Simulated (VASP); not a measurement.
# K2RbBiF6 (Fm-3m) in VASP: single point with PBEsol

Aim: the single point of K2RbBiF6 with PBEsol.

Program: VASP 6.6.1. These are calculated values, not measurements. Logs are shortened: lines on timing, memory, paths and dates and some standing lists are left out, and cuts for length are marked.

### 1 The cell of the first run

The structure is cubic, space group Fm-3m (No. 225). Conventional cell: a = 9.842 Å, b = 9.842 Å, c = 9.842 Å, α = 90.00°, β = 90.00°, γ = 90.00°. Within 4.6 Å of K (site symmetry -43m) lie 12 F at 3.49 Å and 4 Rb at 4.26 Å and 4 Bi at 4.26 Å. Within 3.5 Å of Rb (site symmetry m-3m) lie 6 F at 2.65 Å. Within 3.0 Å of Bi (site symmetry m-3m) lie 6 F at 2.27 Å. F (site symmetry 4mm) has 1 Bi at 2.27 Å and 1 Rb at 2.65 Å within 3.0 Å.

### 2 Single point, PBEsol

File POSCAR:

```
K2RbBiF6
1.0
    6.9592190000      0.0000000000      0.0000000000
    3.4796095000      6.0268604445      0.0000000000
    3.4796095000      2.0089534815      5.6821785194
K Rb Bi F
2 1 1 6
Direct
    0.7500000000      0.7500000000      0.7500000000
    0.2500000000      0.2500000000      0.2500000000
    0.5000000000      0.5000000000      0.5000000000
    0.0000000000      0.0000000000      0.0000000000
    0.7697260000      0.2302740000      0.2302740000
    0.2302740000      0.2302740000      0.7697260000
    0.2302740000      0.7697260000      0.7697260000
    0.2302740000      0.7697260000      0.2302740000
    0.7697260000      0.2302740000      0.7697260000
    0.7697260000      0.7697260000      0.2302740000
```

File INCAR.step1:

```
ALGO = Normal ; EDIFF = 1E-6
ENCUT = 520 ; GGA = PS
ISIF = 2 ; ISMEAR = 0
LASPH = T ; LCHARG = T
LREAL = F ; LWAVE = F
NBANDS = 53 ; NELM = 60
PREC = Accurate ; SIGMA = 0.01
```

File KPOINTS.step1:

```
k-points
0
Gamma
  2 2 2
```

File INCAR.step2:

```
ALGO = Normal ; EDIFF = 1E-6
ENCUT = 520 ; GGA = PS
ICHARG = 11 ; ISIF = 2
ISMEAR = 0 ; LASPH = T
LCHARG = F ; LORBIT = 10
LREAL = F ; LWAVE = F
NEDOS = 1001 ; NELM = 60
PREC = Accurate ; SIGMA = 0.01
```

File KPOINTS.step2:

```
k-points
0
Gamma
  3 3 3
```

Potentials or basis: VASP PAW PBE potentials, release 64 (K_sv, Rb_sv, Bi_d, F).

Run with:

```console
$ cat potpaw_PBE.64/K_sv/POTCAR potpaw_PBE.64/Rb_sv/POTCAR potpaw_PBE.64/Bi_d/POTCAR potpaw_PBE.64/F/POTCAR > POTCAR
$ cp INCAR.step1 INCAR
$ cp KPOINTS.step1 KPOINTS
$ mpirun -np 1 vasp_std > vasp.out
$ cp INCAR.step2 INCAR
$ cp KPOINTS.step2 KPOINTS
$ mpirun -np 1 vasp_std > vasp.out
```

OUTCAR:

```text
EDIFF = 1E-6
   ENCUT = 520
   GGA = PS
   ICHARG = 11
   ISIF = 2
   ISMEAR = 0
   LASPH = T
   LORBIT = 10
   LREAL = F
   NELM = 60
   PREC = Accurate

 ion  position               nearest neighbor table
   1  0.750  0.750  0.750-   3 4.26   3 4.26   3 4.26   3 4.26
   2  0.250  0.250  0.250-   3 4.26   3 4.26   3 4.26   3 4.26
   3  0.500  0.500  0.500-   6 2.65   8 2.65   9 2.65  10 2.65   7 2.65   5 2.65   2 4.26   1 4.26
                             1 4.26   2 4.26   2 4.26   1 4.26   1 4.26   2 4.26
   4  0.000  0.000  0.000-   6 2.27   8 2.27   9 2.27  10 2.27   7 2.27   5 2.27
   5  0.770  0.230  0.230-   4 2.27   3 2.65
   6  0.230  0.230  0.770-   4 2.27   3 2.65
   7  0.230  0.770  0.770-   4 2.27   3 2.65
   8  0.230  0.770  0.230-   4 2.27   3 2.65
   9  0.770  0.230  0.770-   4 2.27   3 2.65
  10  0.770  0.770  0.230-   4 2.27   3 2.65

  LATTYP: Found a face centered cubic cell.
 ALAT       =     9.8418218933

  Lattice vectors:

 A1 = (   6.9592190000,   0.0000000000,   0.0000000000)
 A2 = (   3.4796095000,   6.0268604445,   0.0000000000)
 A3 = (   3.4796095000,   2.0089534815,   5.6821785194)

Analysis of symmetry for initial positions (statically):
=====================================================================
 Subroutine PRICEL returns:
 Original cell was already a primitive cell.

 Routine SETGRP: Setting up the symmetry group for a
 face centered cubic supercell.

 Subroutine GETGRP returns: Found 48 space group operations
 (whereof 48 operations were pure point group operations)
 out of a pool of 48 trial point group operations.

The static configuration has the point symmetry O_h .

Analysis of symmetry for dynamics (positions and initial velocities):
=====================================================================
 Subroutine PRICEL returns:
 Original cell was already a primitive cell.

 Routine SETGRP: Setting up the symmetry group for a
 face centered cubic supercell.

 Subroutine GETGRP returns: Found 48 space group operations
 (whereof 48 operations were pure point group operations)
 out of a pool of 48 trial point group operations.

The dynamic configuration has the point symmetry O_h .

 Subroutine INISYM returns: Found 48 space group operations
 (whereof 48 operations are pure point group operations),
 and found     1 'primitive' translations

----------------------------------------------------------------------------------------

                                     Primitive cell

  volume of cell :     238.3233

  direct lattice vectors                    reciprocal lattice vectors
     6.959219000  0.000000000  0.000000000     0.143694285 -0.082961934 -0.058662946
     3.479609500  6.026860444  0.000000000     0.000000000  0.165923869 -0.058662946
     3.479609500  2.008953481  5.682178519     0.000000000  0.000000000  0.175988839

  length of vectors
     6.959219000  6.959219000  6.959219000     0.175988839  0.175988839  0.175988839

  position of ions in fractional coordinates (direct lattice)
     0.750000000  0.750000000  0.750000000
     0.250000000  0.250000000  0.250000000
     0.500000000  0.500000000  0.500000000
     0.000000000  0.000000000  0.000000000
     0.769726000  0.230274000  0.230274000
     0.230274000  0.230274000  0.769726000
     0.230274000  0.769726000  0.769726000
     0.230274000  0.769726000  0.230274000
     0.769726000  0.230274000  0.769726000
     0.769726000  0.769726000  0.230274000

  ion indices of the primitive-cell ions
   primitive index   ion index
                 1           1
                 2           2
                 3           3
                 4           4
                 5           5
                 6           6
                 7           7
                 8           8
                 9           9
                10          10

----------------------------------------------------------------------------------------

 KPOINTS: k-points

Automatic generation of k-mesh.
 Grid dimensions read from file:
 generate k-points for:    3    3    3

 Generating k-lattice:

  Cartesian coordinates                     Fractional coordinates (reciprocal lattice)
     0.047898095 -0.027653978 -0.019554315     0.333333333 -0.000000000  0.000000000
     0.000000000  0.055307956 -0.019554315     0.000000000  0.333333333  0.000000000
     0.000000000  0.000000000  0.058662946     0.000000000  0.000000000  0.333333333

  Length of vectors
     0.058662946  0.058662946  0.058662946

  Shift w.r.t. Gamma in fractional coordinates (k-lattice)
     0.000000000  0.000000000  0.000000000

 Subroutine IBZKPT returns following result:
 ===========================================

 Found      4 irreducible k-points:

 Following reciprocal coordinates:
            Coordinates               Weight
  0.000000  0.000000  0.000000      1.000000
  0.333333  0.000000  0.000000      8.000000
  0.333333  0.333333  0.000000      6.000000
 -0.333333  0.333333  0.000000     12.000000
   k-points           NKPTS =      4   k-points in BZ     NKDIM =      4   number of bands    NBANDS=     50
   number of dos      NEDOS =   1001   number of ions     NIONS =     10
   total plane-waves  NPLWV = 157464
   dimension x,y,z NGX =    54 NGY =   54 NGZ =   54
   dimension x,y,z NGXF=   108 NGYF=  108 NGZF=  108
   ions per type =               2   1   1   6
   NGX,Y,Z   is equivalent  to a cutoff of  12.90, 12.90, 12.90 a.u.
   NGXF,Y,Z  is equivalent  to a cutoff of  25.80, 25.80, 25.80 a.u.
 SYSTEM =  unknown system
   PREC   = accura    normal or accurate (medium, high low for compatibility)
   ISTART =      0    job   : 0-new  1-cont  2-samecut
   ICHARG =     11    charge: 1-file 2-atom 10-const
   ISPIN  =      1    spin polarized calculation?
   LNONCOLLINEAR =      F non collinear calculations
   LSORBIT =      F    spin-orbit coupling
   LASPH  =      T    aspherical Exc in radial PAW
   ENCUT  =  520.0 eV  38.22 Ry    6.18 a.u.  12.94 12.94 12.94*2*pi/ulx,y,z
   NELM   =     60;   NELMIN=  2; NELMDL=  0     # of ELM steps
   EDIFF  = 0.1E-05   stopping-criterion for ELM
   LREAL  =      F    real-space projection
   EDIFFG = 0.1E-04   stopping-criterion for IOM
   NSW    =      0    number of steps for IOM
   IBRION =     -1    ionic relax: 0-MD 1-quasi-New 2-CG
   NFREE  =      0    steps in history (QN), initial steepest desc. (CG)
   ISIF   =      2    stress and relaxation
   ISYM   =      2    0-nonsym 1-usesym 2-fastsym
   POTIM  = 0.5000    time-step for ionic-motion
   TEBEG  =    0.0;   TEEND  =   0.0 temperature during run
   PSTRESS=    0.0 pullay stress
   NELECT =      84.0000    total number of electrons
   NUPDOWN=      -1.0000    fix difference up-down
   EMIN   =  10.00;   EMAX   =-10.00  energy-range for DOS
   EFERMI =   0.00;   METHOD = LEGACY
   ISMEAR =     0;   SIGMA  =   0.01  broadening in eV -4-tet -1-fermi 0-gaus
   EFERMI_NEDOS =   21; number of points for ismear=-14 and -15
   IALGO  =     38    algorithm
   IMIX   =      4    mixing-type and parameters
     AMIX     =   0.40;   BMIX     =  1.00
     AMIX_MAG =   1.60;   BMIX_MAG =  1.00
  volume/ion in A,a.u.               =      23.83       160.83
  Fermi-wavevector in a.u.,A,eV,Ry     =   1.156412  2.185301 18.194904  1.337288
  Thomas-Fermi vector in A             =   2.293032
   LORBIT       =     10    0 simple, 1 ext, 2 COOP (PROOUT), +10 PAW based schemes
   GGA     = PS    functional components
   LHFCALC =     F    Hartree Fock is set to
   AEXX    =    0.0000 exact exchange contribution
   IVDW    =     0    specifies the selected vdW correction
   LEPSILON=     F    determine dielectric tensor
   LRPA    =     F    only Hartree local field effects (RPA)
 non-spin polarized calculation
 Gauss-broadening in eV      SIGMA  =   0.01
  energy-cutoff  :      520.00
  volume of cell :      238.32
 maximum number of plane-waves:      6435
 NGX is ok and might be reduce to    54

 number of electron      83.9999962 magnetization

 Free energy of the ion-electron system (eV)
  ---------------------------------------------------
  ext. energy  EPLUGINS =         0.00000000
  ---------------------------------------------------
  free energy    TOTEN  =       -44.64108534 eV

  energy without entropy =      -44.64108534  energy(sigma->0) =      -44.64108534

 E-fermi :  -1.1581     XC(G=0):  -7.6101

 val. band max:       -1.2070648402   @ k =   0.3333   0.0000   0.0000
 cond. band min:       3.0695652588   @ k =   0.0000   0.0000   0.0000
 fundamental gap:      4.2766300991
 Fermi energy:        -1.1580682644

 k-point     1 :       0.0000    0.0000    0.0000
  band No.  band energies     occupation
      1     -30.2460      2.00000
      2     -30.2440      2.00000
      3     -24.7339      2.00000
      4     -23.0263      2.00000
      5     -23.0263      2.00000
      6     -22.3241      2.00000
[... 42 lines left out ...]
     49       6.4919      0.00000
     50       6.6984      0.00000

 k-point     2 :       0.3333    0.0000    0.0000
  band No.  band energies     occupation
      1     -30.2454      2.00000
      2     -30.2444      2.00000
      3     -24.7324      2.00000
      4     -23.0290      2.00000
      5     -23.0290      2.00000
      6     -22.3241      2.00000
[... 42 lines left out ...]
     49       6.0967      0.00000
     50       6.5852      0.00000

 k-point     3 :       0.3333    0.3333    0.0000
  band No.  band energies     occupation
      1     -30.2454      2.00000
      2     -30.2444      2.00000
      3     -24.7337      2.00000
      4     -23.0261      2.00000
      5     -23.0182      2.00000
      6     -22.3241      2.00000
[... 42 lines left out ...]
     49       6.1680      0.00000
     50       6.8524      0.00000

 k-point     4 :      -0.3333    0.3333    0.0000
  band No.  band energies     occupation
      1     -30.2449      2.00000
      2     -30.2449      2.00000
      3     -24.7332      2.00000
      4     -23.0289      2.00000
      5     -23.0172      2.00000
      6     -22.3241      2.00000
[... 42 lines left out ...]
     49       6.1724      0.00000
     50       6.4054      0.00000

------------------------ aborting loop because EDIFF is reached ----------------------------------------

  FORCE on cell =-STRESS in cart. coord.  units (eV):
  Direction    XX          YY          ZZ          XY          YZ          ZX
  --------------------------------------------------------------------------------------
  -------------------------------------------------------------------------------------
  Total       -2.2295218     -2.2295218     -2.2295218      0.0000000      0.0000000     -0.0000000
  in kB      -14.9884180    -14.9884180    -14.9884180      0.0000000      0.0000000     -0.0000000
  external PRESSURE =     -14.9884180 kB  Pullay stress =       0.0000000 kB

 VOLUME and BASIS-vectors are now :
 -----------------------------------------------------------------------------
  energy-cutoff  :      520.00
  volume of cell :      238.32
      direct lattice vectors                 reciprocal lattice vectors
     6.959219000  0.000000000  0.000000000     0.143694285 -0.082961934 -0.058662946
     3.479609500  6.026860444  0.000000000     0.000000000  0.165923869 -0.058662946
     3.479609500  2.008953481  5.682178519     0.000000000  0.000000000  0.175988839

 POSITION                                       TOTAL-FORCE (eV/Angst)
 -----------------------------------------------------------------------------------
     10.43883      6.02686      4.26163        -0.000000     -0.000000     -0.000000
      3.47961      2.00895      1.42054        -0.000000     -0.000000     -0.000000
      6.95922      4.01791      2.84109        -0.000000     -0.000000     -0.000000
      0.00000      0.00000      0.00000        -0.000000     -0.000000     -0.000000
      6.95922      1.85044      1.30846        -0.000000     -0.097804     -0.069158
      5.08214      2.93417      4.37372        -0.084701     -0.048902      0.069158
      6.95922      6.18537      4.37372        -0.000000      0.097804      0.069158
      5.08214      5.10164      1.30846        -0.084701      0.048902     -0.069158
      8.83630      2.93417      4.37372         0.084701     -0.048902      0.069158
      8.83630      5.10164      1.30846         0.084701      0.048902     -0.069158
 -----------------------------------------------------------------------------------
    total drift:                                0.000000      0.000000      0.000000

  FREE ENERGIE OF THE ION-ELECTRON SYSTEM (eV)
  ---------------------------------------------------
  free  energy   TOTEN  =       -44.6410853418 eV

  energy  without entropy=      -44.6410853418  energy(sigma->0) =      -44.64108534

 total charge

# of ion       s       p       d       tot
------------------------------------------
    1        1.946   5.563   0.005   7.513
    2        1.946   5.563   0.005   7.513
    3        1.940   5.364   0.035   7.339
    4        1.687   0.744  10.051  12.481
    5        1.737   4.314   0.000   6.051
    6        1.737   4.314   0.000   6.051
    7        1.737   4.314   0.000   6.051
    8        1.737   4.314   0.000   6.051
    9        1.737   4.314   0.000   6.051
   10        1.737   4.314   0.000   6.051
--------------------------------------------------
tot         17.941  43.117  10.095  71.153
```

It took 95 s on 1 thread of Intel Xeon 6975P-C (Granite Rapids), shared host; peak memory 0.4 GiB.

Results:

```
Valence electrons inside the program's atomic spheres : K 7.51; Rb 7.34; Bi 12.48; F 6.05
```

Caveat: the k points lie up to 0.55 Å⁻¹ apart; the PAW data sets were made with another functional, which shifts forces and pressure a little; spin-orbit coupling is left out, which moves the levels of the heavy elements.
